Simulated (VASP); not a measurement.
**What goes wrong when the modes of CaF2 (Fluorite) are computed with a bad input**

Aim: see how common mistakes in a phonon run show up, on CaF2 (Fluorite). The starting structure is a measured crystal structure from the Crystallography Open Database.

Main program and level: VASP 6.6.1; Kohn-Sham DFT with plane waves and PAW; LDA.

## Step 1: Starting point

The structure is cubic, space group Fm-3m (No. 225). The conventional cell has a = 5.462 Å, b = 5.462 Å, c = 5.462 Å, α = 90.00°, β = 90.00°, γ = 90.00°. Nearest to Ca lie 8 F at 2.37 Å. Nearest to F lie 4 Ca at 2.37 Å. Farther neighbours and most contacts between anions are not listed.

## Step 2: Reference modes

The cell comes from a relaxation at this level, not shown (38.01 Å³).

INCAR reads:

```
SYSTEM = CaF2
PREC = Accurate
ENCUT = 520
EDIFF = 1E-08
NELM = 100
ISMEAR = 0
SIGMA = 0.03
LREAL = .FALSE.
ALGO = Normal
GGA = CA
NBANDS = 18
LORBIT = 11
LWAVE = .FALSE.
LCHARG = .FALSE.
KPAR = 2
IBRION = 8
LEPSILON = .TRUE.
ISIF = 2
```

POSCAR reads:

```
CaF2
1.0
    0.0000000000      2.6685766501      2.6685766501
    2.6685766501      0.0000000000      2.6685766501
    2.6685766501      2.6685766501      0.0000000000
Ca F
1 2
Direct
    0.0000000000      0.0000000000      0.0000000000
    0.7500000000      0.7500000000      0.7500000000
    0.2500000000      0.2500000000      0.2500000000
```

KPOINTS reads:

```
Automatic mesh
0
Gamma
8 8 8
0 0 0
```

Potentials, in the order of the species: Ca_sv and F (LDA family, release 64).

Started as:

```bash
$ mpirun -np 2 vasp_std
```

Log:

```text
[banner, memory and clock lines left out]
running    2 mpi-ranks, on    1 nodes
 distrk:  each k-point on    1 cores,    2 groups
 distr:  one band on    1 cores,    1 groups

 POSCAR found type information on POSCAR CaF
 POSCAR found :  2 types and       3 ions
 LDA part: xc-table for (Slater(with rela. corr.)+CA(PZ))
 , standard interpolation
 POSCAR, INCAR and KPOINTS ok, starting setup
 FFT: planning ... GRIDC
 FFT: planning ... GRID_SOFT
 FFT: planning ... GRID
 WAVECAR not read
 entering main loop
       N       E                     dE             d eps       ncg     rms          rms(c)
DAV:   1     0.218374828174E+03    0.21837E+03   -0.13787E+04  1044   0.137E+03
DAV:   2    -0.950956078764E+01   -0.22788E+03   -0.22236E+03  1280   0.373E+02
DAV:   3    -0.199258480854E+02   -0.10416E+02   -0.10382E+02  1130   0.843E+01
DAV:   4    -0.202848810370E+02   -0.35903E+00   -0.35870E+00  1720   0.121E+01
DAV:   5    -0.202875502698E+02   -0.26692E-02   -0.26692E-02  1162   0.116E+00    0.770E+00
DAV:   6    -0.190689494991E+02    0.12186E+01   -0.53186E+00  1074   0.164E+01    0.303E+00
DAV:   7    -0.190270193715E+02    0.41930E-01   -0.15580E-01  1222   0.373E+00    0.165E+00
DAV:   8    -0.190067815701E+02    0.20238E-01   -0.30832E-02  1284   0.195E+00    0.169E-01
DAV:   9    -0.190071993592E+02   -0.41779E-03   -0.42646E-03  1406   0.506E-01    0.112E-01
DAV:  10    -0.190073422127E+02   -0.14285E-03   -0.40274E-04  1174   0.170E-01    0.215E-02
DAV:  11    -0.190073483374E+02   -0.61248E-05   -0.24833E-05  1192   0.520E-02    0.973E-03
DAV:  12    -0.190073475540E+02    0.78343E-06   -0.90759E-06  1654   0.281E-02    0.313E-03
DAV:  13    -0.190073476424E+02   -0.88360E-07   -0.10381E-06  1156   0.106E-02    0.192E-03
DAV:  14    -0.190073475841E+02    0.58293E-07   -0.30478E-07  1156   0.408E-03    0.273E-04
DAV:  15    -0.190073475842E+02   -0.13370E-09   -0.30922E-09   610   0.624E-04
   1 F= -.19007348E+02 E0= -.19007348E+02  d E =-.204624E-30
 Linear response reoptimize wavefunctions to high precision
DAV:   1    -0.190073475842E+02    0.43201E-10   -0.12559E-09   948   0.357E-04
DAV:   2    -0.190073475843E+02   -0.77307E-10   -0.34181E-10   548   0.134E-04
 Linear response G [H, r] |phi>, progress :
  Direction:   1
       N       E                     dE             d eps       ncg     rms
RMM:   1    -0.812364928607E+02   -0.81236E+02    0.54853E+02  1919   0.151E+02
RMM:   2    -0.819782633031E+02   -0.74177E+00   -0.12530E+01  1726   0.296E+01
RMM:   3    -0.827238087758E+02   -0.74555E+00   -0.41852E+00  2211   0.860E+00
RMM:   4    -0.828829854972E+02   -0.15918E+00   -0.75950E-01  2458   0.313E+00
RMM:   5    -0.829149406761E+02   -0.31955E-01   -0.13491E-01  2421   0.116E+00
RMM:   6    -0.829193371775E+02   -0.43965E-02   -0.28403E-02  2455   0.497E-01
RMM:   7    -0.829204275100E+02   -0.10903E-02   -0.61544E-03  2441   0.218E-01
RMM:   8    -0.829205896731E+02   -0.16216E-03    0.26540E-03  2343   0.984E-02
RMM:   9    -0.829206773925E+02   -0.87719E-04   -0.17346E-02  2355   0.458E-02
RMM:  10    -0.829206844894E+02   -0.70969E-05   -0.16559E-04  2350   0.224E-02
RMM:  11    -0.829206995557E+02   -0.15066E-04   -0.69702E-03  2367   0.106E-02
RMM:  12    -0.829206951110E+02    0.44447E-05   -0.12999E-03  2312   0.523E-03
RMM:  13    -0.829206962503E+02   -0.11393E-05   -0.20317E-03  2220   0.260E-03
RMM:  14    -0.829206940397E+02    0.22106E-05   -0.47154E-04  2053   0.127E-03
RMM:  15    -0.829206950895E+02   -0.10498E-05   -0.53703E-04  1835   0.650E-04
RMM:  16    -0.829206943511E+02    0.73842E-06   -0.11037E-04  1648   0.342E-04
RMM:  17    -0.829206945574E+02   -0.20631E-06   -0.13156E-04  1476   0.189E-04
RMM:  18    -0.829206943512E+02    0.20619E-06   -0.26498E-05  1354   0.113E-04
RMM:  19    -0.829206944646E+02   -0.11340E-06   -0.30054E-05  1197   0.771E-05
RMM:  20    -0.829206942962E+02    0.16842E-06   -0.25515E-06  1043   0.603E-05
RMM:  21    -0.829206943038E+02   -0.76077E-08   -0.82694E-07   980   0.537E-05
RMM:  22    -0.829206943072E+02   -0.33592E-08   -0.53692E-07   929   0.507E-05
RMM:  23    -0.829206943070E+02    0.17096E-09    0.26791E-08   902   0.487E-05
 Linear response G [H, r] |phi>, progress :
  Direction:   2
       N       E                     dE             d eps       ncg     rms
RMM:   1    -0.806230474982E+02   -0.80623E+02    0.57003E+02  1904   0.151E+02
RMM:   2    -0.809542740681E+02   -0.33123E+00   -0.13075E+01  1729   0.297E+01
RMM:   3    -0.816569315263E+02   -0.70266E+00   -0.38452E+00  2200   0.831E+00
RMM:   4    -0.818153944368E+02   -0.15846E+00   -0.72651E-01  2430   0.310E+00
RMM:   5    -0.818466996536E+02   -0.31305E-01   -0.12532E-01  2386   0.117E+00
RMM:   6    -0.818512569616E+02   -0.45573E-02   -0.28442E-02  2428   0.517E-01
RMM:   7    -0.818523643314E+02   -0.11074E-02   -0.67071E-03  2399   0.229E-01
RMM:   8    -0.818525399586E+02   -0.17563E-03    0.94115E-03  2309   0.108E-01
RMM:   9    -0.818526392531E+02   -0.99294E-04   -0.10250E-02  2309   0.517E-02
RMM:  10    -0.818526551317E+02   -0.15879E-04    0.81087E-03  2318   0.253E-02
RMM:  11    -0.818526653896E+02   -0.10258E-04   -0.16321E-03  2329   0.121E-02
RMM:  12    -0.818526614396E+02    0.39499E-05   -0.59807E-06  2315   0.607E-03
RMM:  13    -0.818526636761E+02   -0.22365E-05   -0.23762E-04  2204   0.294E-03
[...]
change of polarisation eV/A/(eV/A) component  2 :     0.000     0.285    -0.002
 dielectric tensor                  component  2 :     0.002     2.359    -0.009
 Linear response to external field, progress :
  Direction:   3
       N       E                     dE             d eps       ncg     rms          rms(c)
RMM:   1    -0.150806209401E+00   -0.15081E+00   -0.20618E-01  4480   0.361E+00
RMM:   2    -0.153290365195E+00   -0.24842E-02   -0.23393E-02  3909   0.790E-01    0.683E-01
RMM:   3    -0.145966024595E+00    0.73243E-02   -0.92568E-03  3792   0.705E-01    0.335E-01
RMM:   4    -0.148255867385E+00   -0.22898E-02   -0.46258E-03  4105   0.531E-01    0.101E-01
RMM:   5    -0.150872694865E+00   -0.26168E-02   -0.18234E-03  4355   0.240E-01    0.205E-02
RMM:   6    -0.151270092987E+00   -0.39740E-03   -0.41205E-04  4696   0.899E-02    0.113E-02
RMM:   7    -0.151356738450E+00   -0.86645E-04   -0.71215E-05  4591   0.384E-02    0.326E-03
RMM:   8    -0.151326602580E+00    0.30136E-04   -0.30215E-05  4777   0.177E-02    0.299E-03
RMM:   9    -0.151330323483E+00   -0.37209E-05   -0.12838E-05  4940   0.810E-03    0.314E-03
RMM:  10    -0.151328061057E+00    0.22624E-05   -0.76543E-06  4789   0.441E-03    0.561E-03
RMM:  11    -0.151341195207E+00   -0.13134E-04   -0.22240E-06  4321   0.377E-03    0.110E-03
RMM:  12    -0.151344607145E+00   -0.34119E-05   -0.10098E-06  4700   0.182E-03    0.792E-04
RMM:  13    -0.151345369230E+00   -0.76208E-06   -0.84279E-07  4757   0.669E-04    0.883E-04
RMM:  14    -0.151345931846E+00   -0.56262E-06   -0.29594E-07  4293   0.394E-04    0.617E-04
RMM:  15    -0.151345816268E+00    0.11558E-06   -0.24103E-07  4511   0.213E-04    0.410E-04
RMM:  16    -0.151345458007E+00    0.35826E-06   -0.10834E-07  4146   0.151E-04    0.208E-04
RMM:  17    -0.151345238402E+00    0.21960E-06   -0.60449E-08  3912   0.116E-04    0.673E-05
RMM:  18    -0.151345114015E+00    0.12439E-06   -0.13734E-08  3342   0.710E-05    0.105E-05
RMM:  19    -0.151345057156E+00    0.56859E-07   -0.12150E-09  2060   0.471E-05    0.106E-06
 change of polarisation eV/A/(eV/A) component  3 :    -0.000    -0.001     0.285
 dielectric tensor                  component  3 :    -0.001    -0.004     2.359
 Linear response DOF=           2
 Linear response progress:
  Degree of freedom:   1/  2
       N       E                     dE             d eps       ncg     rms          rms(c)
RMM:   1    -0.440035526312E+00   -0.44004E+00    0.23650E-01  2526   0.944E+00
RMM:   2    -0.403364714334E+00    0.36671E-01   -0.46632E-02  3310   0.195E+00    0.215E-01
RMM:   3    -0.404277716888E+00   -0.91300E-03   -0.20211E-02  4249   0.583E-01    0.156E-01
RMM:   4    -0.404631358322E+00   -0.35364E-03   -0.33773E-03  4617   0.245E-01    0.823E-02
RMM:   5    -0.404388577650E+00    0.24278E-03   -0.37347E-04  4367   0.113E-01    0.963E-03
RMM:   6    -0.404470423134E+00   -0.81845E-04   -0.17347E-04  4823   0.528E-02    0.113E-02
RMM:   7    -0.404460004408E+00    0.10419E-04   -0.30944E-05  4902   0.229E-02    0.782E-03
RMM:   8    -0.404431315244E+00    0.28689E-04   -0.12500E-05  4752   0.121E-02    0.337E-03
RMM:   9    -0.404418362674E+00    0.12953E-04   -0.63970E-06  4784   0.695E-03    0.109E-03
RMM:  10    -0.404416734965E+00    0.16277E-05   -0.59482E-06  5065   0.404E-03    0.795E-04
RMM:  11    -0.404413701528E+00    0.30334E-05   -0.33397E-06  4649   0.266E-03    0.145E-04
RMM:  12    -0.404413150472E+00    0.55106E-06   -0.20006E-06  5014   0.174E-03    0.523E-05
RMM:  13    -0.404413251220E+00   -0.10075E-06   -0.85202E-07  5267   0.118E-03    0.669E-05
RMM:  14    -0.404413299437E+00   -0.48218E-07   -0.60581E-07  5016   0.853E-04    0.934E-05
[...]
RMM:  18    -0.404413344340E+00   -0.27769E-07    0.52353E-08  4429   0.312E-04    0.130E-04
RMM:  19    -0.404413606048E+00   -0.26171E-06    0.12304E-07  4112   0.264E-04    0.106E-04
RMM:  20    -0.404414015874E+00   -0.40983E-06    0.10525E-07  4306   0.226E-04    0.634E-05
RMM:  21    -0.404414351045E+00   -0.33517E-06    0.14810E-07  4431   0.181E-04    0.291E-05
RMM:  22    -0.404414502847E+00   -0.15180E-06    0.13457E-07  4535   0.133E-04    0.153E-05
RMM:  23    -0.404414597976E+00   -0.95129E-07    0.12064E-07  4614   0.106E-04    0.380E-06
RMM:  24    -0.404414613260E+00   -0.15284E-07    0.98119E-08  4509   0.806E-05    0.754E-07
RMM:  25    -0.404414612825E+00    0.43488E-09    0.83482E-08  4091   0.644E-05    0.102E-06
 first order change of Fermi-energy  -0.19846E-04
 force on displaced ion       1 direction 1 :  -5.709   0.000   0.000
 Born effective charge ion    1 direction 1 :   2.376   0.000   0.000
 Linear response progress:
  Degree of freedom:   2/  2
       N       E                     dE             d eps       ncg     rms          rms(c)
RMM:   1    -0.535028852849E+00   -0.53503E+00    0.49235E-01  6824   0.449E+00
RMM:   2    -0.522235102886E+00    0.12794E-01   -0.14036E-02  5727   0.905E-01    0.891E-02
RMM:   3    -0.523526840385E+00   -0.12917E-02   -0.14618E-03  6899   0.208E-01    0.459E-02
RMM:   4    -0.525169774442E+00   -0.16429E-02   -0.62184E-04  6760   0.132E-01    0.999E-03
RMM:   5    -0.525316188065E+00   -0.14641E-03   -0.20370E-04  8100   0.506E-02    0.389E-03
RMM:   6    -0.525294390978E+00    0.21797E-04   -0.28198E-05  8265   0.194E-02    0.158E-03
RMM:   7    -0.525282723626E+00    0.11667E-04   -0.49831E-06  8226   0.798E-03    0.505E-04
RMM:   8    -0.525283256872E+00   -0.53325E-06   -0.98831E-07  8448   0.344E-03    0.181E-04
RMM:   9    -0.525284349314E+00   -0.10924E-05    0.10579E-06  8398   0.152E-03    0.754E-05
RMM:  10    -0.525284053778E+00    0.29554E-06   -0.17258E-06  8521   0.725E-04    0.445E-05
RMM:  11    -0.525284105609E+00   -0.51830E-07   -0.24469E-08  8686   0.343E-04    0.115E-05
RMM:  12    -0.525284083373E+00    0.22236E-07   -0.19726E-07  8971   0.164E-04    0.672E-06
RMM:  13    -0.525284032160E+00    0.51213E-07   -0.66574E-08  8773   0.782E-05    0.683E-06
RMM:  14    -0.525284084655E+00   -0.52494E-07   -0.16422E-08  8736   0.380E-05    0.251E-06
RMM:  15    -0.525284102962E+00   -0.18307E-07    0.26839E-09  8899   0.187E-05    0.105E-06
RMM:  16    -0.525284095392E+00    0.75696E-08    0.24415E-09  8019   0.902E-06    0.168E-06
 first order change of Fermi-energy   0.39593E-04
 force on displaced ion       2 direction 1 :  -5.452   0.000   0.000
 Born effective charge ion    2 direction 1 :  -1.189   0.000   0.000
 Born effective charges drift removed
 Linear response finished
```

Run time: 5.4 min. Hardware: 2 MPI ranks of Intel Xeon Platinum 8488C (Sapphire Rapids), shared host; peak memory 0.68 GiB; 11 min of CPU time.

Lines that name or quote the potential files are left out of all logs, and their timing lines are given in words.

(Continued in part 2 of 3.)

[Lines on the potential files, build, host, timing and source positions are cut from VASP's logs without a mark.]

[Logs are printed without paths, hosts, clocks, repeated set-up lines and the standing remarks that a program may print on its own settings, such as how far it seeks lower states.]

[Hosts, paths, dates, database ids (printed as entryN), source tags and the programs' standing remarks are cut or masked in the printed files.]
